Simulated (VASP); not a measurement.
# Li5Mg (P-62m) in VASP: a series of runs

The runs below take Li5Mg through single point, relaxation of cell and atoms, with r2SCAN, PBEsol.

Program: VASP 6.6.1. These are calculated values, not measurements. Logs are shortened: lines on timing, memory, paths and dates and some standing lists are left out, and cuts for length are marked.

**1. The cell of the first run**

Symmetry: P-62m, No. 189, hexagonal system. The conventional cell has a = 5.298 Å, b = 5.298 Å, c = 5.078 Å, α = 90.00°, β = 90.00°, γ = 120.00°. Within 4.0 Å of Li (site symmetry m2m) lie 10 Li at 3.05 to 3.09 Å and 2 Mg at 3.10 Å. Li (site symmetry -6) has 9 Li at 3.06 to 3.09 Å and 3 Mg at 3.06 Å within 4.0 Å. Within 4.0 Å of Mg (site symmetry -62m) lie 12 Li at 3.06 to 3.10 Å.

**2. Single point, r2SCAN**

Input file POSCAR:

```
Li5Mg
1.0
    5.2982849381      0.0000000000      0.0000000000
   -2.6491424690      4.5884493528      0.0000000000
    0.0000000000      0.0000000000      5.0782476762
Li Mg
5 1
Direct
    0.3356312495      0.0000000000      0.0000000000
    0.6666666667      0.3333333333      0.5000000000
    0.6643687505      0.6643687505      0.0000000000
    0.3333333333      0.6666666667      0.5000000000
    0.0000000000      0.3356312495      0.0000000000
    0.0000000000      0.0000000000      0.5000000000
```

Input file INCAR.step1:

```
PREC     = Accurate       # precision mode
ENCUT    = 520            # plane-wave cutoff, eV
ISMEAR   = 1              # smearing method
SIGMA    = 0.1            # smearing width, eV
LREAL    = F              # projectors in reciprocal space
LASPH    = T              # aspherical terms in the spheres
NELM     = 80             # most SCF steps
NBANDS   = 18             # bands
GGA      = PE             # functional
ALGO     = Normal         # electronic algorithm
EDIFF    = 1E-4           # SCF threshold, eV
LWAVE    = T              # write WAVECAR
LCHARG   = F              # write CHGCAR
```

Input file INCAR.step2:

```
PREC     = Accurate       # precision mode
ENCUT    = 520            # plane-wave cutoff, eV
EDIFF    = 1E-6           # SCF threshold, eV
ISMEAR   = 1              # smearing method
SIGMA    = 0.1            # smearing width, eV
LREAL    = F              # projectors in reciprocal space
LASPH    = T              # aspherical terms in the spheres
NELM     = 80             # most SCF steps
ALGO     = Normal         # electronic algorithm
ISIF     = 2              # what is computed and relaxed
LWAVE    = F              # write WAVECAR
LCHARG   = F              # write CHGCAR
METAGGA  = R2SCAN         # meta-GGA
LMIXTAU  = T            
NBANDS   = 18             # bands
ISTART   = 1
```

Input file KPOINTS:

```
Automatic mesh
0
Gamma
  5 5 5
```

Potentials or basis: VASP PAW PBE potentials, release 64 (Li_sv, Mg).

Command:

```bash
$ cat potpaw_PBE.64/Li_sv/POTCAR potpaw_PBE.64/Mg/POTCAR > POTCAR
$ cp INCAR.step1 INCAR
$ mpirun -np 1 vasp_std > vasp.out
$ cp INCAR.step2 INCAR
$ mpirun -np 1 vasp_std > vasp.out
```

OUTCAR:

```text
PREC = Accurate
   ENCUT = 520
   EDIFF = 1E-6
   ISMEAR = 1
   LREAL = F
   LASPH = T
   NELM = 80
   ISIF = 2
   METAGGA = R2SCAN
   ISTART = 1

 ion  position               nearest neighbor table
   1  0.336  0.000  0.000-   6 3.10   6 3.10
   2  0.667  0.333  0.500-   6 3.06   6 3.06   6 3.06
   3  0.664  0.664  0.000-   6 3.10   6 3.10
   4  0.333  0.667  0.500-   6 3.06   6 3.06   6 3.06
   5  0.000  0.336  0.000-   6 3.10   6 3.10
   6  0.000  0.000  0.500-   2 3.06   4 3.06   4 3.06   2 3.06   2 3.06   4 3.06   5 3.10   5 3.10
                             3 3.10   3 3.10   1 3.10   1 3.10

  LATTYP: Found a hexagonal cell.
 ALAT       =     5.2982849381
 C/A-ratio  =     0.9584700966

  Lattice vectors:

 A1 = (   5.2982849381,   0.0000000000,   0.0000000000)
 A2 = (  -2.6491424690,   4.5884493528,   0.0000000000)
 A3 = (   0.0000000000,   0.0000000000,   5.0782476762)

Analysis of symmetry for initial positions (statically):
=====================================================================
 Subroutine PRICEL returns:
 Original cell was already a primitive cell.

 Routine SETGRP: Setting up the symmetry group for a
 hexagonal supercell.

 Subroutine GETGRP returns: Found 12 space group operations
 (whereof 12 operations were pure point group operations)
 out of a pool of 24 trial point group operations.

The static configuration has the point symmetry D_3h.

Analysis of symmetry for dynamics (positions and initial velocities):
=====================================================================
 Subroutine PRICEL returns:
 Original cell was already a primitive cell.

 Routine SETGRP: Setting up the symmetry group for a
 hexagonal supercell.

 Subroutine GETGRP returns: Found 12 space group operations
 (whereof 12 operations were pure point group operations)
 out of a pool of 24 trial point group operations.

The dynamic configuration has the point symmetry D_3h.

 Subroutine INISYM returns: Found 12 space group operations
 (whereof 12 operations are pure point group operations),
 and found     1 'primitive' translations

----------------------------------------------------------------------------------------

                                     Primitive cell

  volume of cell :     123.4568

  direct lattice vectors                    reciprocal lattice vectors
     5.298284938  0.000000000  0.000000000     0.188740321  0.108969275  0.000000000
    -2.649142469  4.588449353  0.000000000     0.000000000  0.217938550  0.000000000
     0.000000000  0.000000000  5.078247676     0.000000000  0.000000000  0.196918320

  length of vectors
     5.298284938  5.298284938  5.078247676     0.217938550  0.217938550  0.196918320

  position of ions in fractional coordinates (direct lattice)
     0.335631249  0.000000000  0.000000000
     0.666666667  0.333333333  0.500000000
     0.664368751  0.664368751  0.000000000
     0.333333333  0.666666667  0.500000000
     0.000000000  0.335631249  0.000000000
     0.000000000  0.000000000  0.500000000

  ion indices of the primitive-cell ions
   primitive index   ion index
                 1           1
                 2           2
                 3           3
                 4           4
                 5           5
                 6           6

----------------------------------------------------------------------------------------

 KPOINTS: Automatic mesh

Automatic generation of k-mesh.
 Grid dimensions read from file:
 generate k-points for:    5    5    5

 Generating k-lattice:

  Cartesian coordinates                     Fractional coordinates (reciprocal lattice)
     0.037748064  0.021793855  0.000000000     0.200000000  0.000000000  0.000000000
     0.000000000  0.043587710  0.000000000     0.000000000  0.200000000  0.000000000
     0.000000000  0.000000000  0.039383664     0.000000000  0.000000000  0.200000000

  Length of vectors
     0.043587710  0.043587710  0.039383664

  Shift w.r.t. Gamma in fractional coordinates (k-lattice)
     0.000000000  0.000000000  0.000000000

 Subroutine IBZKPT returns following result:
 ===========================================

 Found     15 irreducible k-points:

 Following reciprocal coordinates:
            Coordinates               Weight
  0.000000  0.000000  0.000000      1.000000
  0.200000 -0.000000  0.000000      6.000000
  0.400000 -0.000000  0.000000      6.000000
  0.200000  0.200000  0.000000      6.000000
  0.400000  0.200000  0.000000      6.000000
  0.000000  0.000000  0.200000      2.000000
  0.200000 -0.000000  0.200000     12.000000
  0.400000 -0.000000  0.200000     12.000000
  0.200000  0.200000  0.200000     12.000000
  0.400000  0.200000  0.200000     12.000000
  0.000000  0.000000  0.400000      2.000000
  0.200000 -0.000000  0.400000     12.000000
  0.400000 -0.000000  0.400000     12.000000
  0.200000  0.200000  0.400000     12.000000
  0.400000  0.200000  0.400000     12.000000
   k-points           NKPTS =     15   k-points in BZ     NKDIM =     15   number of bands    NBANDS=     18
   number of dos      NEDOS =    301   number of ions     NIONS =      6
   total plane-waves  NPLWV =  64000
   dimension x,y,z NGX =    40 NGY =   40 NGZ =   40
   dimension x,y,z NGXF=    80 NGYF=   80 NGZF=   80
   ions per type =               5   1
   NGX,Y,Z   is equivalent  to a cutoff of  12.55, 12.55, 13.09 a.u.
   NGXF,Y,Z  is equivalent  to a cutoff of  25.10, 25.10, 26.19 a.u.
 SYSTEM =  unknown system
   PREC   = accura    normal or accurate (medium, high low for compatibility)
   ISTART =      1    job   : 0-new  1-cont  2-samecut
   ICHARG =      0    charge: 1-file 2-atom 10-const
   ISPIN  =      1    spin polarized calculation?
   LNONCOLLINEAR =      F non collinear calculations
   LSORBIT =      F    spin-orbit coupling
   LASPH  =      T    aspherical Exc in radial PAW
   ENCUT  =  520.0 eV  38.22 Ry    6.18 a.u.   9.85  9.85  9.44*2*pi/ulx,y,z
   NELM   =     80;   NELMIN=  2; NELMDL=  0     # of ELM steps
   EDIFF  = 0.1E-05   stopping-criterion for ELM
   LREAL  =      F    real-space projection
   EDIFFG = 0.1E-04   stopping-criterion for IOM
   NSW    =      0    number of steps for IOM
   IBRION =     -1    ionic relax: 0-MD 1-quasi-New 2-CG
   NFREE  =      0    steps in history (QN), initial steepest desc. (CG)
   ISIF   =      2    stress and relaxation
   ISYM   =      2    0-nonsym 1-usesym 2-fastsym
   POTIM  = 0.5000    time-step for ionic-motion
   TEBEG  =    0.0;   TEEND  =   0.0 temperature during run
   PSTRESS=    0.0 pullay stress
   NELECT =      17.0000    total number of electrons
   NUPDOWN=      -1.0000    fix difference up-down
   EMIN   =  10.00;   EMAX   =-10.00  energy-range for DOS
   EFERMI =   0.00;   METHOD = LEGACY
   ISMEAR =     1;   SIGMA  =   0.10  broadening in eV -4-tet -1-fermi 0-gaus
   EFERMI_NEDOS =   21; number of points for ismear=-14 and -15
   IALGO  =     38    algorithm
   IMIX   =      4    mixing-type and parameters
     AMIX     =   0.40;   BMIX     =  1.00
     AMIX_MAG =   1.60;   BMIX_MAG =  1.00
  volume/ion in A,a.u.               =      20.58       138.85
  Fermi-wavevector in a.u.,A,eV,Ry     =   0.845382  1.597539  9.723675  0.714670
  Thomas-Fermi vector in A             =   1.960561
   LORBIT       =      0    0 simple, 1 ext, 2 COOP (PROOUT), +10 PAW based schemes
   METAGGA = R2SCAN    functional components
   LHFCALC =     F    Hartree Fock is set to
   AEXX    =    0.0000 exact exchange contribution
   IVDW    =     0    specifies the selected vdW correction
   LEPSILON=     F    determine dielectric tensor
   LRPA    =     F    only Hartree local field effects (RPA)
 non-spin polarized calculation
 Methfessel and Paxton  Order N= 1 SIGMA  =   0.10
  energy-cutoff  :      520.00
  volume of cell :      123.46
 maximum number of plane-waves:      3338
 NGX is ok and might be reduce to    40
   NGX = 19   NGY = 19   NGZ = 19

 number of electron      17.0000025 magnetization

 Free energy of the ion-electron system (eV)
  ---------------------------------------------------
  ext. energy  EPLUGINS =         0.00000000
  ---------------------------------------------------
  free energy    TOTEN  =       -16.20290694 eV

  energy without entropy =      -16.20316700  energy(sigma->0) =      -16.20299363

 E-fermi :   1.0869     XC(G=0):  -7.7830

 val. band max:        1.0704678600   @ k =   0.2000  -0.0000   0.4000
 cond. band min:       1.1572216300   @ k =   0.4000   0.2000   0.4000
 fundamental gap:      0.0867537700
 Fermi energy:         1.0869423545

 k-point     1 :       0.0000    0.0000    0.0000
  band No.  band energies     occupation
      1     -47.1444      2.00000
      2     -47.1299      2.00000
      3     -47.1299      2.00000
      4     -46.9316      2.00000
      5     -46.9221      2.00000
      6      -3.7124      2.00000
[... 10 lines left out ...]
     17       7.4037      0.00000
     18       7.4037      0.00000

 k-point     2 :       0.2000   -0.0000    0.0000
  band No.  band energies     occupation
      1     -47.1428      2.00000
      2     -47.1309      2.00000
      3     -47.1305      2.00000
      4     -46.9308      2.00000
      5     -46.9229      2.00000
      6      -3.4780      2.00000
[... 10 lines left out ...]
     17       7.2195      0.00000
     18       7.2681      0.00000

 k-point     3 :       0.4000   -0.0000    0.0000
  band No.  band energies     occupation
      1     -47.1388      2.00000
      2     -47.1341      2.00000
      3     -47.1314      2.00000
      4     -46.9289      2.00000
      5     -46.9247      2.00000
      6      -2.8292      2.00000
[... 10 lines left out ...]
     17       7.0414      0.00000
     18       8.0179      0.00000

 k-point     4 :       0.2000    0.2000    0.0000
  band No.  band energies     occupation
      1     -47.1400      2.00000
      2     -47.1322      2.00000
      3     -47.1320      2.00000
      4     -46.9294      2.00000
      5     -46.9243      2.00000
      6      -3.0264      2.00000
[... 186 lines left out ...]
      4     -46.9291      2.00000
      5     -46.9248      2.00000
      6      -2.1274      2.00000
[... 10 lines left out ...]
     17       8.1595      0.00000
     18       9.3672      0.00000

 k-point    14 :       0.2000    0.2000    0.4000
  band No.  band energies     occupation
      1     -47.1399      2.00000
      2     -47.1321      2.00000
      3     -47.1320      2.00000
      4     -46.9296      2.00000
      5     -46.9243      2.00000
      6      -2.3230      2.00000
[... 10 lines left out ...]
     17       8.4978      0.00000
     18       8.9347      0.00000

 k-point    15 :       0.4000    0.2000    0.4000
  band No.  band energies     occupation
      1     -47.1359      2.00000
      2     -47.1355      2.00000
      3     -47.1327      2.00000
      4     -46.9279      2.00000
      5     -46.9259      2.00000
      6      -1.7491      2.00000
[... 10 lines left out ...]
     17       8.0621      0.00000
     18       9.3335      0.00000

------------------------ aborting loop because EDIFF is reached ----------------------------------------

  FORCE on cell =-STRESS in cart. coord.  units (eV):
  Direction    XX          YY          ZZ          XY          YZ          ZX
  --------------------------------------------------------------------------------------
  -------------------------------------------------------------------------------------
  Total       -0.1799377     -0.1799377     -0.2925517     -0.0000000      0.0000000      0.0000000
  in kB       -2.3351648     -2.3351648     -3.7966282     -0.0000000      0.0000000      0.0000000
  external PRESSURE =      -2.8223193 kB  Pullay stress =       0.0000000 kB

 VOLUME and BASIS-vectors are now :
 -----------------------------------------------------------------------------
  energy-cutoff  :      520.00
  volume of cell :      123.46
      direct lattice vectors                 reciprocal lattice vectors
     5.298284938  0.000000000  0.000000000     0.188740321  0.108969275  0.000000000
    -2.649142469  4.588449353  0.000000000     0.000000000  0.217938550  0.000000000
     0.000000000  0.000000000  5.078247676     0.000000000  0.000000000  0.196918320

 POSITION                                       TOTAL-FORCE (eV/Angst)
 -----------------------------------------------------------------------------------
      1.77827      0.00000      0.00000        -0.007157      0.000000      0.000000
      2.64914      1.52948      2.53912        -0.000000      0.000000      0.000000
      1.76001      3.04842      0.00000         0.003578      0.006198     -0.000000
     -0.00000      3.05897      2.53912        -0.000000      0.000000      0.000000
     -0.88913      1.54003      0.00000         0.003578     -0.006198      0.000000
      0.00000      0.00000      2.53912        -0.000000     -0.000000      0.000000
 -----------------------------------------------------------------------------------
    total drift:                               -0.000000     -0.000001     -0.000000

  FREE ENERGIE OF THE ION-ELECTRON SYSTEM (eV)
  ---------------------------------------------------
  free  energy   TOTEN  =       -16.2029069446 eV

  energy  without entropy=      -16.2031669953  energy(sigma->0) =      -16.20299363
```

It took 5.6 min on 1 thread of Intel Xeon 8259CL, shared host; peak memory 0.27 GiB.

What came out:

```yaml
Free_energy: -16.2029 eV
Largest_force: 0.007 eV/Å
Band_gap_on_the_k_mesh: zero (an odd number of electrons rules out a gap without spin polarisation)
```

Forces in eV/Å, atoms in the order of the input:
```
Li  -0.007  0.000  0.000
Li   0.000  0.000  0.000
Li   0.004  0.006  0.000
Li   0.000  0.000  0.000
Li   0.004 -0.006  0.000
Mg   0.000  0.000  0.000
```

Levels at points of the mesh, in eV from the Fermi level:
```csv
k point,band 6,band 7,band 8,band 9,band 10,band 11
"(0.00, 0.00, 0.00)",-4.80,-0.54,0.96,0.96,1.43,1.86
```

Caveat: the cutoff is under 1.25 times the usual one of these potentials, so pressure, stress and relaxed cells hold a basis-set (Pulay) error; the PAW data sets were made with another functional, which shifts forces and pressure a little.

(Continued in part 2 of 2.)
